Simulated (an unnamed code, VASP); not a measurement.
**Cross-check of Se (Selenium) between VASP and the unnamed code**

Aim: how closely do two programs agree when they are given the same cell, functional and k mesh? Of the first pair: The structure shown is the start of the unnamed-code relaxation below; VASP solves that cell, so the two are compared at the walk's first step.

Method: plane waves, with VASP 6.6.1 beside it; HSE06, in the unnamed code.

## Step 1: Set-up

It takes space group P3_121 (No. 152, trigonal). The conventional cell has a = 4.038 Å, b = 4.038 Å, c = 5.121 Å, α = 90.00°, β = 90.00°, γ = 120.00°. Nearest to Se lie 2 Se at 2.44 Å.

## Step 2: unnamed code: relaxation, HSE06

The unnamed code runs on its PAW soft_1 files.

The two programs are compared at the cell with which this relaxation starts, whose forces are those of its first step.

File input.yaml:

```yaml
crystal:
  lattice:
    - [4.0382125353, 0.0, 0.0]
    - [-2.0191062676, 3.4971946414, 0.0]
    - [0.0, 0.0, 5.1206466092]
  atoms:
    - { symbol: Se, position: [0.2487351702, 0.0, 0.3333333333] }
    - { symbol: Se, position: [0.0, 0.2487351702, 0.6666666667] }
    - { symbol: Se, position: [0.7512648298, 0.7512648298, 0.0] }
kpoints:
  mp_grid: { grid: [6, 6, 4] }
hamiltonian:
  xc: hse06
  pseudopotentials: { kind: paw, paw: { folder: soft_1 } }
scf:
  occupations: { method: fixed }
output:
  forces: true
  stress: true
  eigenvalues: true
relax:
  adjacent_minimum: "off"
  f_tol: 0.001
  max_steps: 60
  cell: { stress_tol: 0.01 }
```

Run with:

```bash
> dft run input.yaml --threads 8 --pin off --max-ram 16384MiB --backend cpu --events-out ev --progress --plain --runs-dir out
```

Numbers of over 12 decimals in the logs are rounded to 6 here.

The log of the run:

```text
Engine: dft, aarch64-unknown-linux-gnu
Pseudopotentials: kind: paw
Pseudopotential: Se, paw, valence charge 16, recommended cutoff 420 eV (normal), soft_1/Se.paw
Functional definition: HSE06
  parameter a = 0.25
  parameter omega = 0.11/bohr
  exchange = pbe_x - a*pbe_x_sr(omega) + a*exact_x_sr(omega)
  correlation = pbe_c
davidson cushion auto → on  (no smearing: the cushion is to keep the highest requested band from converging to the state above it; pin scf.eigensolver.cushion to override)
Crystal: 3 atoms, lattice volume = 72.316 Å³
Basis set: ecut = 420 eV, 1409 PW (Γ), exchange–correlation on 54×54×72 points (8 copies of the dense FFT grid, shifted against one another)
Bands: 29, of which v1, the nominal top of the filled ones, is band 24 counted from 1 (23 counted from 0)
Symmetry: 6 space group operations
Space group: P3121 (ITA 152), of the structure as read, at distance tolerance 4.2e-5 Å
k-points: 24 of 144 (time reversal used)
Non-local potential: Se, projectors of the file, l = 0: 2, l = 1: 2, l = 2: 3, l = 3: 1
PAW form: soft (Blöchl's): semilocal exchange-correlation on the pseudo side does not see the compensation charge
PAW frozen core: Se, regenerated for the run's functional, and the local potential with it (the file was generated under x = pbe(κ = 0.804, μ = 0.219515), c = pbe(β = 0.066725))
PAW one-centre angular grid: Se, 590 points (default); XC on 64 Gauss nodes
Initial density: superposition of atomic densities (chi_scale 0.1, normalization cell)
Initial wavefunctions: pseudopotential atomic-orbital guess
Functional: x = pbe(κ = 0.804, μ = 0.219515), c = pbe(β = 0.066725), warm-up for x = pbe(κ = 0.804, μ = 0.219515) + 0.25 (exact − pbe) at short range (hse, ω = 0.207870 Å⁻¹), c = pbe(β = 0.066725); HSE06 as pw.x's `hse` composes it (authors' and Libxc's form: `xc: wpbeh`)
iter 1 solved again at ethr=6.65e-4 eV; its pass at ethr=1.00e-1 eV (dr2=3.19e-1 eV) is discarded
SCF iter   1: F=—  HF=-16407.208673 eV  |F-HF|=—  |Δ(HF+E_count)|=         —  Δρ=2.67e-2  dr2=3.05e-1  ethr=6.65e-4  ⟨swp⟩=5.5  Hψ=4046  notcnv=0
preconditioner: auto → none  [insulator: Δε(μ)=0.612 eV  Ē_g=10.454 eV  n_scr=22 (ndim 8)  ℏωp=18.5 eV  f_vac=0.018]
SCF iter   2: F=—  HF=-16407.161675 eV  |F-HF|=—  |Δ(HF+E_count)|=   4.70e-2  Δρ=1.19e-2  dr2=5.65e-2  ethr=6.36e-4  ⟨swp⟩=2.0  Hψ=1536  notcnv=0
iter 3 solved again at ethr=2.12e-6 eV; its pass at ethr=1.18e-4 eV (dr2=1.02e-3 eV) is discarded
SCF iter   3: F=—  HF=-16407.159381 eV  |F-HF|=—  |Δ(HF+E_count)|=   2.29e-3  Δρ=1.43e-3  dr2=9.43e-4  ethr=2.12e-6  ⟨swp⟩=4.1  Hψ=3781  notcnv=0
SCF iter   4: F=—  HF=-16407.159345 eV  |F-HF|=—  |Δ(HF+E_count)|=   3.61e-5  Δρ=4.21e-4  dr2=6.58e-5  ethr=1.96e-6  ⟨swp⟩=3.0  Hψ=1776  notcnv=0
SCF iter   5: F=—  HF=-16407.159372 eV  |F-HF|=—  |Δ(HF+E_count)|=   2.69e-5  Δρ=7.10e-5  dr2=2.89e-6  ethr=1.37e-7  ⟨swp⟩=3.6  Hψ=1941  notcnv=0
SCF iter   6: F=—  HF=-16407.159372 eV  |F-HF|=—  |Δ(HF+E_count)|=   2.27e-7  Δρ=2.14e-5  dr2=1.46e-7  ethr=6.01e-9  ⟨swp⟩=4.0  Hψ=2009  notcnv=0
SCF iter   7: F=—  HF=-16407.159372 eV  |F-HF|=—  |Δ(HF+E_count)|=   5.81e-8  Δρ=4.47e-6  dr2=7.19e-9  ethr=3.05e-10  ⟨swp⟩=4.0  Hψ=2441  notcnv=0
SCF iter   8: F=—  HF=-16407.159372 eV  |F-HF|=—  |Δ(HF+E_count)|=   1.69e-8  Δρ=7.27e-7  dr2=1.42e-10  ethr=1.50e-11  ⟨swp⟩=4.0  Hψ=2445  notcnv=0
[...]
SCF 1 converged in 10 iterations: F = -16407.159372 eV  dr2 = 8.25e-14
  greatest PAW one-centre occupation: 1.000 electrons in one spin orbital (limit 2), on the Se atom at site 1 (counted from 0), in its partial waves of l = 2
Initial density: handed on by an earlier stage of this run
Initial wavefunctions: those handed on with the density
Functional: x = pbe(κ = 0.804, μ = 0.219515) + 0.25 (exact − pbe) at short range (hse, ω = 0.207870 Å⁻¹), c = pbe(β = 0.066725); HSE06 as pw.x's `hse` composes it (authors' and Libxc's form: `xc: wpbeh`)
Exchange kernel: α = 0.2500, screened, ω = 0.2079 Å⁻¹, Wigner–Seitz truncation, v(0) = 1046.3907 eV·Å³, q-mesh 6×6×4, nearest image of the exchange supercell L = 20.48 Å, pair-density grid 18×18×24, without the augmentation charges, whose exchange is taken in its separable form by FFT convolution over the k-point mesh (sized by the pseudopotential files, 24×24×36 at the most), smooth part of the exact exchange by density-matrix convolution
Frozen-core exchange: fock
[...]
preconditioner: auto → none  [insulator: Δε(μ)=2.431 eV  Ē_g=11.824 eV  n_scr=20 (ndim 8)  ℏωp=15.8 eV  f_vac=0.220]
[...]
SCF iter   5: F=—  HF=-16411.499162 eV  |F-HF|=—  |Δ(HF+E_count)|=   1.03e-5  Δρ=2.24e-6  dr2=7.59e-9  ethr=8.64e-11  ⟨swp⟩=4.2  Hψ=1926  notcnv=0  defer=8
SCF iter   6: F=—  HF=-16411.499162 eV  |F-HF|=—  |Δ(HF+E_count)|=   2.09e-8  Δρ=5.19e-7  dr2=2.14e-9  ethr=1.04e-11  ⟨swp⟩=4.8  Hψ=1963  notcnv=0  defer=12
SCF iter   7: F=—  HF=-16411.499162 eV  |F-HF|=—  |Δ(HF+E_count)|=   3.01e-8  Δρ=8.22e-7  dr2=9.86e-10  ethr=1.24e-12 (applied; sched 1.00e-12)  ⟨swp⟩=7.8  Hψ=2923  notcnv=0
SCF iter   8: F=-16411.499304 eV  HF=-16411.499162 eV  |F-HF|=1.41e-4  |Δ(HF+E_count)|=  4.73e-11  Δρ=1.62e-7  dr2=3.83e-11  ethr=1.00e-12  ⟨swp⟩=4.5  Hψ=2144  notcnv=0
[...]
preconditioner: auto → none  [insulator: Δε(μ)=2.431 eV  Ē_g=11.750 eV  n_scr=20 (ndim 8)  ℏωp=15.8 eV  f_vac=0.218]
SCF iter   2: F=—  HF=-16411.499306 eV  |F-HF|=—  |Δ(HF+E_count)|=   1.94e-8  Δρ=1.24e-6  dr2=8.53e-10  ethr=9.36e-12  ⟨swp⟩=4.0  Hψ=2110  notcnv=0
SCF iter   3: F=—  HF=-16411.499306 eV  |F-HF|=—  |Δ(HF+E_count)|=   1.86e-8  Δρ=3.46e-7  dr2=6.57e-10  ethr=1.43e-12  ⟨swp⟩=4.5  Hψ=2072  notcnv=0  defer=8
SCF iter   4: F=-16411.499306 eV  HF=-16411.499306 eV  |F-HF|=7.28e-12  |Δ(HF+E_count)|=   8.12e-9  Δρ=1.31e-7  dr2=4.26e-11  ethr=1.09e-12 (applied; sched 1.00e-12)  ⟨swp⟩=7.4  Hψ=2161  notcnv=0
SCF 57 stopped early in 4 iterations: F = -16411.499306 eV  dr2 = 4.26e-11
  Residual-converged pass: ⟨swp⟩=3.7  Hψ=1997  notcnv=0  max |occ|·‖R‖ = 1.4e-7 eV (tolerance 1.4e-7 eV)  dr2=4.36e-11  dr2_onsite=1.78e-12  max |Δocc| = 0.0e0
hybrid outer 2: dexx = +8.663e-9 eV, tail = 5.48e-9 eV, Δε = 4.62e-5 eV (about 3.79e-7 eV left of the loop's levels), ΔF = 4.59e-4 eV/Å (tail 5.16e-4)
Exchange kernel: α = 0.2500, screened, ω = 0.2079 Å⁻¹, Wigner–Seitz truncation, v(0) = 1046.2398 eV·Å³, q-mesh 6×6×4, nearest image of the exchange supercell L = 19.53 Å, pair-density grid 18×18×18, without the augmentation charges, whose exchange is taken in its separable form by FFT convolution over the k-point mesh (sized by the pseudopotential files, 30×30×36 at the most), smooth part of the exact exchange by density-matrix convolution
Frozen-core exchange: fock
SCF iter   1: F=—  HF=-16411.499306 eV  |F-HF|=—  |Δ(HF+E_count)|=         —  Δρ=4.69e-8  dr2=3.53e-12  ethr=1.25e-12  ⟨swp⟩=6.8  Hψ=1930  notcnv=0
SCF iter   2: F=-16411.499306 eV  HF=-16411.499306 eV  |F-HF|=7.28e-12  |Δ(HF+E_count)|=  7.28e-12  Δρ=2.26e-8  dr2=4.03e-13  ethr=1.00e-12  ⟨swp⟩=2.0  Hψ=1536  notcnv=0
SCF 58 converged in 2 iterations: F = -16411.499306 eV  dr2 = 4.03e-13
  Residual-converged pass: ⟨swp⟩=4.0  Hψ=2431  notcnv=0  max |occ|·‖R‖ = 8.4e-9 eV (tolerance 1.0e-8 eV)  dr2=4.03e-13  dr2_onsite=4.40e-14  max |Δocc| = 0.0e0
hybrid outer 3: dexx = +8.527e-13 eV, tail = 9.71e-13 eV, Δε = 4.68e-6 eV (about 5.98e-7 eV left of the loop's levels), ΔF = 5.62e-6 eV/Å (tail 1.82e-5)
the search or the solves at the SCF's close seem to have found levels that the self-consistency loop had missed (the run counts 1). By its estimate they hold under 1e-12 electrons; where the run keeps them, the occupations were computed again with them
relax step  15: F+E_penalty+E_count = -16411.49930563 eV  Δ(F+E_penalty+E_count) = -8.672e-4 eV  max|allowed force component| = 7.700e-4 eV/Å  Δτ_max = 0.0000 Å  P = -0.006 GPa  Ω = 99.915 Å³  stress off target by 7.72e-3 GPa  SCF on the basis re-selected at this cell (its energy is not comparable with the rows above)  (14 SCF iters)
basis re-selected at this cell: Δ(F+E_penalty+E_count) = -8.672e-4 eV, ΔP = -0.006 GPa vs the last step (what re-selecting the basis moved, of the pressure what is left beyond the Pulay correction that the steps carried, after the strain that the cell walked since its last selection, with what the two solves' SCF thresholds leave and, on support functions, any second-order correction that the steps lacked; it is no measure of the basis error at this ecutwfc). The dense FFT grid was sized anew with the basis: this SCF ran on 36×36×36 points, the steps before it on 32×32×36, so part of this shift can come from that change (see relax.cell in the input reference). [rest of the remark cut]
hybrid SCF converged: 3 outer / 14 inner (+0 warm-up), last move |dexx| = 8.53e-13 eV, tail = 9.71e-13 eV
Stability not checked: this state was not tested for a lower state beside it, because the functional holds exact exchange (a hybrid, or Hartree-Fock), whose exchange loop this test does not read (fock_operator; see scf.lower_state_search)
Free energy (F): -16411.499306 eV
Frozen-core exchange: fock
Harris-Foulkes:  -16411.499306 eV  (|F-HF|=7.28e-12)
Internal energy: -16411.499306 eV  (E = F + TS)
E sigma→0 (E₀):  -16411.499306 eV
Fermi energy:    3.550483 eV
--- Per-component energies (eV) ---
  E_band       = -1493.640616
  E_kinetic    = 326.800209
  E_local      = -9378.054570  (includes V_loc(G=0)·N_el)
  E_nonlocal   = -1064.972806
  E_hartree    = 4800.003773
  E_xc         = -204.939299
  E_vxc        = -215.566753  (∫ρ·V_xc dr)
  E_exx        = -204.221732  (= α·E_x^exact, valence–valence)
  E_paw        = -6233.098412  (= ΣΔE_a)
  E_vpaw       = -353.409628  (= ΣTr[D̂ρ^β])
  E_aug_tail   = -0.001165  (compensation charges beyond the density's cutoff)
  E_ewald      = -4449.802390
  E_core_change = -3.212914  (= ΣΔE_core)
  E_smearing   = -0.000000  (= −TS)
  E_closure    = -0.000000  (closes the sum)
  Σ components = -16411.499306   (vs F -16411.499306, Δ=-3.64e-12)
--- Forces (eV/Å), atoms counted from 1 ---
  atom   1  Se    -0.00076998     0.00000000     0.00000000
  atom   2  Se     0.00038499    -0.00066682     0.00000000
  atom   3  Se     0.00038499     0.00066682     0.00000000
  max |Σ_I F_I| component: 9.25e-18 eV/Å
--- Stress (GPa, compression-positive) ---
       -0.004709      -0.000000       0.000000
       -0.000000      -0.004709      -0.000000
        0.000000      -0.000000      -0.007720
  P = ⅓ Tr σ = -0.0057 GPa (-0.057 kbar)
--- Band table (eV; the first three rows and the last of 24) ---
  k-point 0: bands = [... 20 lower, 0.0505, 1.3161, 1.3161, 3.1467, 6.9658, 6.9658, 7.1842, 9.8907, ... 1 higher]
  k-point 1: bands = [... 20 lower, 0.0551, 1.7431, 1.9866, 2.7216, 6.4629, 6.5326, 6.6660, 11.2825, ... 1 higher]
  k-point 2: bands = [... 20 lower, -0.1696, 2.2286, 2.2286, 2.7586, 6.1276, 6.1276, 6.1634, 11.3704, ... 1 higher]
  k-point 23: bands = [... 20 lower, -1.0077, 2.8237, 3.2095, 3.2095, 5.9810, 7.5419, 7.5419, 10.8152, ... 1 higher]
--- Relaxed structure (13 steps of the walk, 12 accepted, 2 SCFs on fresh bases) ---
  F+E_penalty+E_count = -16411.49930563 eV   max|allowed force component| = 7.700e-4 eV/Å   (the final SCF, on the basis selected at the relaxed cell)
  cell:  # Å, volume = 99.9154 Å³
    - [4.860978, -3.4749254707114634e-11, 0]
    - [-2.430489, 4.209731, 0]
    - [0, 0, 4.882635]
  atoms:
    - { symbol: Se, position: [0.200474, 5.131666592000036e-19, 0.333333] }
    - { symbol: Se, position: [-4.163336342344337e-17, 0.200474, 0.666667] }
    - { symbol: Se, position: [0.799526, 0.799526, 0] }
```

The job ended after 4.3 min (8 threads of Arm Neoverse V1, shared host; peak memory 2.2 GiB).

Reading the cycles: dr2 is the Hartree energy of the density residual (eV), the measure of convergence; HF is the Harris–Foulkes estimate of the energy, which meets the free energy F at convergence.

(Continued in part 2 of 2.)

[Lines on the potential files, build, host, timing and source positions are cut from VASP's logs without a mark.]

[Logs are printed without paths, hosts, clocks, repeated set-up lines and the standing remarks that a program may print on its own settings, such as how far it seeks lower states.]

[Hosts, paths, dates, database ids (printed as entryN), source tags and the programs' standing remarks are cut or masked in the printed files.]

[VASP runs that did not converge can be left out without a line of their own.]
